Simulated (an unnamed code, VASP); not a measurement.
# CdI2: VASP beside the unnamed code

Wanted: the spread between two codes on one cell, functional and k mesh. The structure shown is the end of the VASP relaxation below.

Calculated with the unnamed code; plane waves, with VASP 6.6.1 beside it; single point at PBEsol and band structure at PBEsol.

## (1) Starting point

The cell holds 3 atoms: 2 I and 1 Cd. Cell: a = 4.289 Å, b = 4.289 Å, c = 18.437 Å, α = 90.0°, β = 90.0°, γ = 120.0°. It derives from CdI2. As first built, before any earlier steps moved the atoms: kind sheets cut from a layered crystal; sheets 1. Vacuum lies along c.

## (2) VASP: relaxation, PBEsol

This run makes the geometry at which the two programs are then compared.

Lines of VASP's logs that name or quote its potential files are left out.

File INCAR:

```
SYSTEM = CdI2
PREC = Normal
ENCUT = 300
EDIFF = 1E-05
NELM = 120
ISMEAR = 0
SIGMA = 0.05
LREAL = .FALSE.
ALGO = Fast
GGA = PS
NBANDS = 19
LORBIT = 11
LWAVE = .FALSE.
LCHARG = .FALSE.
KPAR = 2
IBRION = 2
NSW = 40
ISIF = 2
EDIFFG = -0.03
POTIM = 0.4
MAXMIX = 40
IDIPOL = 3
LDIPOL = .TRUE.
DIPOL = 0.5 0.5 0.5
```

File POSCAR:

```
CdI2
1.0
    4.2887031760      0.0000000000      0.0000000000
   -2.1443515880      3.7141258990      0.0000000000
    0.0000000000      0.0000000000     18.4365180971
I Cd
2 1
Direct
    0.3333333330      0.6666666670      0.5931986740
    0.0000000000      0.0000000000      0.4068013260
    0.6666666670      0.3333333330      0.5000885300
```

File KPOINTS:

```
Automatic mesh
0
Gamma
9 9 1
0 0 0
```

The projector-augmented-wave data sets are I and Cd (PBE family, release 64).

On the command line:

```sh
$ mpirun -np 2 vasp_std
```

Numbers of over 12 decimals in the logs are rounded to 6 here.

Log:

```text
[banner, memory and clock lines left out]
running    2 mpi-ranks, on    1 nodes
 distrk:  each k-point on    1 cores,    2 groups
 distr:  one band on    1 cores,    1 groups

 POSCAR found type information on POSCAR I Cd
 POSCAR found :  2 types and       3 ions
|                                                                             |
|               ----> ADVICE to this user running VASP <----                  |
|                                                                             |
|     You enforced a specific xc type in the INCAR file but a different       |
|     [... a line on the potential file left out ...]
|     I HOPE YOU KNOW WHAT YOU ARE DOING!                                     |
|                                                                             |

 LDA part: xc-table for (Slater+PW92), standard interpolation
 POSCAR, INCAR and KPOINTS ok, starting setup
 FFT: planning ... GRIDC
 FFT: planning ... GRID_SOFT
 FFT: planning ... GRID
 WAVECAR not read
 entering main loop
       N       E                     dE             d eps       ncg     rms          rms(c)
DAV:   1     0.162471749315E+03    0.16247E+03   -0.69669E+03   456   0.654E+02
DAV:   2     0.692003531054E+01   -0.15555E+03   -0.15174E+03   624   0.185E+02
DAV:   3    -0.633565950702E+01   -0.13256E+02   -0.13211E+02   529   0.629E+01
DAV:   4    -0.668314863942E+01   -0.34749E+00   -0.34740E+00   679   0.991E+00
DAV:   5    -0.668574357438E+01   -0.25949E-02   -0.25948E-02   588   0.874E-01    0.596E+00
RMM:   6    -0.636588285793E+01    0.31986E+00   -0.57721E-01   456   0.435E+00    0.499E+00
RMM:   7    -0.633575430252E+01    0.30129E-01   -0.19464E-01   456   0.188E+00    0.163E+00
RMM:   8    -0.633170205168E+01    0.40523E-02   -0.14351E-02   456   0.891E-01    0.307E-01
RMM:   9    -0.633158873573E+01    0.11332E-03   -0.22012E-03   456   0.268E-01    0.955E-02
RMM:  10    -0.633166471616E+01   -0.75980E-04   -0.23550E-04   477   0.989E-02    0.247E-02
RMM:  11    -0.633171926720E+01   -0.54551E-04   -0.45731E-05   367   0.476E-02    0.123E-02
RMM:  12    -0.633176410469E+01   -0.44837E-04   -0.99914E-06   309   0.192E-02    0.599E-03
RMM:  13    -0.633180337563E+01   -0.39271E-04   -0.39436E-06   299   0.111E-02    0.366E-03
RMM:  14    -0.633181353380E+01   -0.10158E-04   -0.11286E-06   226   0.629E-03    0.258E-03
RMM:  15    -0.633184110010E+01   -0.27566E-04   -0.26664E-06   268   0.693E-03    0.218E-03
RMM:  16    -0.633184218005E+01   -0.10800E-05   -0.25595E-07   158   0.379E-03
   1 F= -.63318422E+01 E0= -.63318422E+01  d E =-.633184E+01
[...]
2 F= -.63345317E+01 E0= -.63345317E+01  d E =-.268948E-02
[...]
3 F= -.63394403E+01 E0= -.63394403E+01  d E =-.759814E-02
 curvature:  -2.41 expect dE=-0.509E-03 dE for cont linesearch -0.501E-03
 ZBRENT: extrapolating
 opt :   5.4579  next Energy=    -6.340009 (dE=-0.817E-02)
 bond charge predicted
       N       E                     dE             d eps       ncg     rms          rms(c)
DAV:   1    -0.633937229901E+01    0.64166E-04   -0.18784E-01   495   0.183E+00    0.197E-01
RMM:   2    -0.633996695958E+01   -0.59466E-03   -0.63714E-03   455   0.395E-01    0.212E-02
RMM:   3    -0.634003107347E+01   -0.64114E-04   -0.62013E-04   407   0.160E-01    0.225E-02
RMM:   4    -0.634004554794E+01   -0.14474E-04   -0.15023E-04   405   0.793E-02    0.351E-02
RMM:   5    -0.634004820401E+01   -0.26561E-05   -0.36060E-05   354   0.375E-02
   4 F= -.63400482E+01 E0= -.63400482E+01  d E =-.820602E-02
 curvature:  -2.74 expect dE=-0.184E-04 dE for cont linesearch -0.298E-05
 trial: gam= 0.02150 g(F)=  0.670E-05 g(S)=  0.000E+00 ort =-0.564E-04 (trialstep = 0.189E+01)
 search vector abs. value=  0.563E-05
 reached required accuracy - stopping structural energy minimisation
```

Parts of OUTCAR (step 2):

```text
ion  position               nearest neighbor table
   1  0.333  0.667  0.593-   3 3.01   3 3.01   3 3.01
   2  0.000  0.000  0.407-   3 3.01   3 3.01   3 3.01
   3  0.667  0.333  0.500-   1 3.01   1 3.01   1 3.01   2 3.01   2 3.01   2 3.01

  LATTYP: Found a hexagonal cell.
 ALAT       =     4.2887031760
 C/A-ratio  =     4.2988561671

 Subroutine GETGRP returns: Found  6 space group operations
 (whereof  6 operations were pure point group operations)

The static configuration has the point symmetry C_3v.

 Found     12 irreducible k-points:

   k-points           NKPTS =     12   k-points in BZ     NKDIM =     12   number of bands    NBANDS=     19

   dimension x,y,z NGX =    18 NGY =   18 NGZ =   80
   dimension x,y,z NGXF=    36 NGYF=   36 NGZF=  160

   ENCUT  =  300.0 eV  22.05 Ry    4.70 a.u.   6.06  6.06 26.04*2*pi/ulx,y,z

   NELECT =      26.0000    total number of electrons

 k-points in reciprocal lattice and weights: Automatic mesh
   0.00000000  0.00000000  0.00000000       0.012
   0.11111111 -0.00000000  0.00000000       0.074
   0.22222222  0.00000000  0.00000000       0.074
   0.33333333  0.00000000  0.00000000       0.074
   0.44444444  0.00000000  0.00000000       0.074
   0.11111111  0.11111111  0.00000000       0.074
   0.22222222  0.11111111  0.00000000       0.148
   0.33333333  0.11111111  0.00000000       0.148
   0.44444444  0.11111111  0.00000000       0.074
   0.22222222  0.22222222  0.00000000       0.074
   0.33333333  0.22222222  0.00000000       0.148
   0.33333333  0.33333333  0.00000000       0.025

 dipolmoment           0.000000      0.000000      0.000601 electrons x Angstroem

 average (electrostatic) potential at core
       1 -97.8985       2 -97.9058       3 -43.7959

 E-fermi :  -3.1360

 k-point     1 :       0.0000    0.0000    0.0000
  band No.  band energies     occupation
    ...
      9      -4.1158      2.00000
     10      -3.7155      2.00000
     11      -3.7155      2.00000
     12      -3.4288      2.00000
     13      -3.4288      2.00000
     14      -0.5719      0.00000
     15       0.9647      0.00000
     16       2.6351      0.00000
     17       2.7202      0.00000
     18       2.7542      0.00000
    ...

 k-point     2 :       0.1111   -0.0000    0.0000
  band No.  band energies     occupation
    ...
      9      -4.2442      2.00000
     10      -4.0464      2.00000
     11      -3.8988      2.00000
     12      -3.7559      2.00000
     13      -3.4088      2.00000
     14      -0.2416      0.00000
     15       1.4204      0.00000
     16       2.2654      0.00000
     17       2.7878      0.00000
     18       2.9632      0.00000
    ...

 k-point     3 :       0.2222    0.0000    0.0000
  band No.  band energies     occupation
    ...
      9      -5.0997      2.00000
     10      -4.3964      2.00000
     11      -4.2482      2.00000
     12      -3.9372      2.00000
     13      -3.4444      2.00000
     14      -0.0961      0.00000
     15       1.6902      0.00000
     16       2.7154      0.00000
     17       2.9868      0.00000
     18       3.3715      0.00000
    ...

  Total       -0.5327517     -0.5327517      0.0079765      0.0000000      0.0000000      0.0000000
  in kB       -2.9065239     -2.9065239      0.0435174      0.0000000      0.0000000      0.0000000
  external PRESSURE =      -1.9231768 kB  Pullay stress =       0.0000000 kB

  energy-cutoff  :      300.00
  volume of cell :      293.67
      direct lattice vectors                 reciprocal lattice vectors
     4.288703176  0.000000000  0.000000000     0.233170718  0.134621177  0.000000000
    -2.144351588  3.714125899  0.000000000     0.000000000  0.269242354  0.000000000
     0.000000000  0.000000000 18.436518097     0.000000000  0.000000000  0.054240177

 POSITION                                       TOTAL-FORCE (eV/Angst)
 -----------------------------------------------------------------------------------
     -0.00000      2.47608     10.89650         0.000000      0.000000     -0.001644
      0.00000      0.00000      7.54209        -0.000000      0.000000     -0.008386
      2.14435      1.23804      9.21781         0.000000     -0.000000      0.010030
 -----------------------------------------------------------------------------------
    total drift:                                0.000000     -0.000000      0.001520

  FREE ENERGIE OF THE ION-ELECTRON SYSTEM (eV)
  ---------------------------------------------------
  free  energy   TOTEN  =        -6.3400482040 eV

  energy  without entropy=       -6.3400482040  energy(sigma->0) =       -6.34004820

 reached required accuracy - stopping structural energy minimisation

 vacuum level on the upper side and lower side of the slab         2.954         2.948

 total charge
# of ion       s       p       d       tot
------------------------------------------
    1        1.512   2.759   0.013   4.284
    2        1.512   2.759   0.013   4.285
    3        0.388   0.245   9.544  10.177
--------------------------------------------------
tot          3.411   5.764   9.571  18.746

[... 3 further parts left out ...]
```

CONTCAR:

```
CdI2
   1.00000000000000
     4.2887031760000003    0.0000000000000000    0.0000000000000000
    -2.1443515880000001    3.7141258989999999    0.0000000000000000
     0.0000000000000000    0.0000000000000000   18.4365180970999987
  I               Cd
     2     1
Direct
     0.3333333329999988    0.6666666670000012    0.5910283389758587
     0.0000000000000000    0.0000000000000000    0.4090845644548584
     0.6666666670000012    0.3333333329999988    0.4999756265692822
```

The run keeps the 6 symmetry operations of its start, so it cannot find a distortion of lower symmetry.

## (3) the unnamed code: single point, PBEsol

The unnamed code runs on its default PAW (the set named soft_2) files.

The same cell, functional, mesh and smearing now go to the unnamed code, which takes its cutoff from its data sets.

File input.yaml:

```yaml
crystal:
  lattice:
    - [4.28870318, 0.0, 0.0]
    - [-2.14435159, 3.7141259, 0.0]
    - [0.0, 0.0, 18.4365181]
  atoms:
    - { symbol: I, position: [0.33333333, 0.66666667, 0.59102834] }
    - { symbol: I, position: [0.0, 0.0, 0.40908456] }
    - { symbol: Cd, position: [0.66666667, 0.33333333, 0.49997563] }
hamiltonian:
  xc: pbesol
  pseudopotentials: { kind: paw }
kpoints:
  mp_grid: { grid: [9, 9, 1] }
scf:
  occupations: { method: gaussian, width: 0.05 }
  n_extra_bands: 4
efield:
  axis: 3
  dipole_correction: true
  ramp_width: 0.04
output:
  forces: true
  eigenvalues: true
  write_density: true
  write_potential: true
  elf: true
  volumetric_format: npy
```

On the command line:

```sh
$ dft run input.yaml --threads 2 --pin off --max-ram 4608MiB --backend cpu --events-out ev --progress --plain --runs-dir out
```

Log:

```text
scf.n_extra_bands = 4 over 27 filled bands (N_el = 54.0): the run solves 31 bands
Engine: dft, x86_64-unknown-linux-gnu
Pseudopotentials: kind: paw
Pseudopotential: I, paw, valence charge 17, recommended cutoff 420 eV (normal), I.paw
Pseudopotential: Cd, paw, valence charge 20, recommended cutoff 420 eV (normal), Cd.paw
Functional definition: PBEsol
  exchange = pbesol_x
  correlation = pbesol_c
Crystal: 3 atoms, lattice volume = 293.671 Å³
Basis set: ecut = 420 eV, 5707 PW (Γ), exchange–correlation on 60×60×250 points (8 copies of the dense FFT grid, shifted against one another)
Bands: 31, of which v1, the nominal top of the filled ones, is band 27 counted from 1 (26 counted from 0)
Symmetry: 6 space group operations
Space group: P3m1 (ITA 156), of the structure as read, at distance tolerance 6.6e-5 Å
k-points: 12 of 81 (time reversal used)
Non-local potential: I, projectors of the file, l = 0: 2, l = 1: 2, l = 2: 2, l = 3: 2
Non-local potential: Cd, projectors of the file, l = 0: 3, l = 1: 2, l = 2: 2, l = 3: 1
PAW form: soft (Blöchl's): semilocal exchange-correlation on the pseudo side does not see the compensation charge
PAW frozen core: I, regenerated for the run's functional, and the local potential with it (the file was generated under x = pbe(κ = 0.804, μ = 0.219515), c = pbe(β = 0.066725))
PAW frozen core: Cd, regenerated for the run's functional, and the local potential with it (the file was generated under x = pbe(κ = 0.804, μ = 0.219515), c = pbe(β = 0.066725))
PAW one-centre angular grid: I, 590 points (default); XC on 64 Gauss nodes
PAW one-centre angular grid: Cd, 590 points (default); XC on 64 Gauss nodes
Initial density: superposition of atomic densities (neutral atoms: chi_scale 0, normalization atom), corrected by the library's trained network
Initial wavefunctions: pseudopotential atomic-orbital guess
Functional: x = pbesol(κ = 0.804, μ = 0.123457), c = pbesol(β = 0.046)
SCF iter   1: F=—  HF=-23050.290174 eV  |F-HF|=—  |Δ(HF+E_count)|=         —  Δρ=2.02e-3  dr2=1.35e-2  ethr=1.77e-3  p=-0.001 e·Å  D=-3.28e-4 V/Å  ΔV_dip=0.01 eV  dr2_dipole=5.35e-8  V_vac-E_F(+/−)=5.25/5.24 eV  ⟨swp⟩=11.8  Hψ=2046  notcnv=0
efield: sawtooth ramp at fractional position 0.9801 (placed from the atoms, in the widest stretch of the axis that holds none; the zero of the levels goes with the place), width 0.0400; the density the first Hamiltonian is built on has a dipole p = -0.001 e·Å; the dipole correction subtracts the counter field D = -3.28e-4 V/Å, which shifts the + side's vacuum level by +0.01 eV against the − side's; the planar-averaged density in the ramp window peaks in size at 3.1e-5 e/Å³
preconditioner: auto → Resta (q_TF=auto, 2.057 Å⁻¹)  ε∞=2.1  [insulator: Δε(μ)=2.530 eV  Ē_g=10.608 eV  σ=0.050 eV  W_gap=1.00  n_scr=54 (ndim 8)  ℏωp=11.0 eV  f_vac=0.638  D(μ)=0.00/eV (n_scr^D=0)  ε∞_Penn≈2.1  vacuum switching on, ρ_ref=8.2e-3 e/Å³]
SCF iter   2: F=—  HF=-23050.287113 eV  |F-HF|=—  |Δ(HF+E_count)|=   3.06e-3  Δρ=7.73e-4  dr2=2.40e-3  ethr=2.50e-5  p=-0.000 e·Å  D=-2.70e-4 V/Å  ΔV_dip=0.00 eV  dr2_dipole=7.91e-8  V_vac-E_F(+/−)=5.18/5.18 eV  ⟨swp⟩=2.5  Hψ=701  notcnv=0
SCF iter   3: F=—  HF=-23050.287261 eV  |F-HF|=—  |Δ(HF+E_count)|=   1.48e-4  Δρ=2.97e-4  dr2=3.93e-4  ethr=4.44e-6  p=-0.001 e·Å  D=-4.16e-4 V/Å  ΔV_dip=0.01 eV  dr2_dipole=2.22e-7  V_vac-E_F(+/−)=5.13/5.13 eV  ⟨swp⟩=2.7  Hψ=547  notcnv=0
SCF iter   4: F=—  HF=-23050.287241 eV  |F-HF|=—  |Δ(HF+E_count)|=   1.99e-5  Δρ=1.26e-4  dr2=3.47e-5  ethr=7.27e-7  p=-0.000 e·Å  D=-2.90e-4 V/Å  ΔV_dip=0.01 eV  dr2_dipole=6.83e-8  V_vac-E_F(+/−)=5.14/5.13 eV  ⟨swp⟩=2.0  Hψ=512  notcnv=0
SCF iter   5: F=—  HF=-23050.287082 eV  |F-HF|=—  |Δ(HF+E_count)|=   1.59e-4  Δρ=3.69e-5  dr2=4.61e-6  ethr=6.42e-8  p=-0.001 e·Å  D=-4.01e-4 V/Å  ΔV_dip=0.01 eV  dr2_dipole=1.41e-7  V_vac-E_F(+/−)=5.13/5.12 eV  ⟨swp⟩=2.7  Hψ=594  notcnv=0
SCF iter   6: F=—  HF=-23050.287087 eV  |F-HF|=—  |Δ(HF+E_count)|=   4.47e-6  Δρ=8.45e-6  dr2=8.67e-7  ethr=8.54e-9  p=-0.000 e·Å  D=-2.51e-4 V/Å  ΔV_dip=0.00 eV  dr2_dipole=2.42e-7  V_vac-E_F(+/−)=5.13/5.12 eV  ⟨swp⟩=2.0  Hψ=528  notcnv=0
SCF iter   7: F=—  HF=-23050.287087 eV  |F-HF|=—  |Δ(HF+E_count)|=   1.23e-7  Δρ=4.57e-6  dr2=1.28e-7  ethr=1.61e-9  p=-0.001 e·Å  D=-3.66e-4 V/Å  ΔV_dip=0.01 eV  dr2_dipole=2.74e-8  V_vac-E_F(+/−)=5.13/5.12 eV  ⟨swp⟩=2.2  Hψ=433  notcnv=0
SCF iter   8: F=-23050.287087 eV  HF=-23050.287087 eV  |F-HF|=1.74e-8  |Δ(HF+E_count)|=   1.61e-7  Δρ=1.54e-6  dr2=1.06e-8  ethr=1.85e-10  p=-0.001 e·Å  D=-3.41e-4 V/Å  ΔV_dip=0.01 eV  dr2_dipole=7.06e-10  V_vac-E_F(+/−)=5.13/5.12 eV  ⟨swp⟩=14.6  Hψ=2707  notcnv=0
SCF 1 converged in 8 iterations: F = -23050.287087 eV  dr2 = 1.06e-8
  greatest PAW one-centre occupation: 1.000 electrons in one spin orbital (limit 2), on the Cd atom at site 2 (counted from 0), in its partial waves of l = 0
SCF converged after 8 iterations
Free energy (F): -23050.287087 eV
Harris-Foulkes:  -23050.287087 eV  (|F-HF|=1.74e-8)
Internal energy: -23050.287087 eV  (E = F + TS)
E sigma→0 (E₀):  -23050.287087 eV
Fermi energy:    -0.599162 eV
Dipole field:    D = -0.000311 V/Å  (p = -0.000505 e·Å, saw-weighted, corrected)
Work function:   Φ+ = 5.1271 eV   Φ− = 5.1214 eV
Levels:          The Fermi level and band energies are counted from a zero that moves with the ramp; work functions are not
--- Per-component energies (eV) ---
  E_band       = -1686.669200
  E_kinetic    = 882.225965
  E_local      = -34715.193132  (includes V_loc(G=0)·N_el)
  E_nonlocal   = -140.173133
  E_hartree    = 17068.665352
  E_xc         = -428.293682
  E_vxc        = -475.845079  (∫ρ·V_xc dr)
  E_paw        = -13487.844671  (= ΣΔE_a)
  E_vpaw       = -1375.017111  (= ΣTr[D̂ρ^β])
  E_aug_tail   = 0.000040  (compensation charges beyond the density's cutoff)
  E_efield     = 0.000000  (sawtooth field / dipole correction)
  E_vefield    = -0.000009  (∫n·V_field dr)
  E_ewald      = 7769.159929
  E_core_change = 1.166244  (= ΣΔE_core)
  E_smearing   = -0.000000  (= −TS)
  E_closure    = -0.000000  (closes the sum)
  Σ components = -23050.287087   (vs F -23050.287087, Δ=0.00e0)
--- Forces (eV/Å), atoms counted from 1 ---
  atom   1  I      0.00000000    -0.00000000    -0.03030987
  atom   2  I      0.00000000     0.00000000     0.02178713
  atom   3  Cd     0.00000000     0.00000000     0.00852458
  max |Σ_I F_I| component: 1.84e-6 eV/Å
--- Band table (eV; the first three rows and the last of 12) ---
  k-point 0: bands = [... 23 lower, -2.1882, -2.1882, -1.8970, -1.8970, 0.9755, 2.5039, 4.1795, 4.2523]
  k-point 1: bands = [... 23 lower, -2.5188, -2.3689, -2.2244, -1.8786, 1.3038, 2.9599, 3.8120, 4.3215]
  k-point 2: bands = [... 23 lower, -2.8642, -2.7158, -2.4086, -1.9144, 1.4491, 3.2341, 4.2570, 4.5247]
  k-point 11: bands = [... 23 lower, -4.1810, -3.8294, -2.3810, -2.3787, 1.3423, 4.4025, 4.4058, 5.7875]
```

Wall time 3.4 s (2 threads of AMD EPYC 9R14 (Zen 4), shared host); peak memory 0.56 GiB; 6.5 s of CPU time.

The column dr2 measures how far the density is from self-consistency, as an energy; F and HF (Harris–Foulkes) agree once it is small.

## (4) Comparison

Known differences besides the PAW data sets themselves: the data sets hold 54 valence electrons in the unnamed code (default PAW (the set named soft_2) files) and 26 in VASP; the cutoff is 420 eV in the unnamed code and 300 eV in VASP (PREC = Normal); the unnamed code makes its cores anew for this functional, VASP keeps those of its PBE data sets; VASP leaves aspherical gradient terms in its spheres out (LASPH is not set), the unnamed code keeps them. Total energies have different zeros and are not compared.

The two programs side by side:

```
              quantity  unnamed  VASP  difference
gap on the k mesh (eV)   2.559  2.544      +0.015
```

At this near-relaxed geometry the largest component of a force difference is 30 meV/Å.

## (5) Further runs

The difference is large enough to ask for its cause, so further runs change the set-up of one program at a time, as the table lists.

```
                                                           run  r.m.s. force difference (meV/Å)
                                                      as above                               14
cores kept as stored, as VASP does, whose cores stay as stored                               13
                      unnamed's larger PAW set (cutoff 620 eV)                               13
                   norm-conserving potentials (cutoff 1388 eV)                               14
```

Wall times of the further runs, in the table's order: the unnamed code 3.2 s, the unnamed code 5.4 s and the unnamed code 16 s, on 2 threads of AMD EPYC 9R14 (Zen 4), shared host.

(Part 1 of 2 ends here.)

[Lines on the potential files, build, host, timing and source positions are cut from VASP's logs without a mark.]

[Logs are printed without paths, hosts, clocks, repeated set-up lines and the standing remarks that a program may print on its own settings, such as how far it seeks lower states.]

[Hosts, paths, dates, database ids (printed as entryN), source tags and the programs' standing remarks are cut or masked in the printed files.]
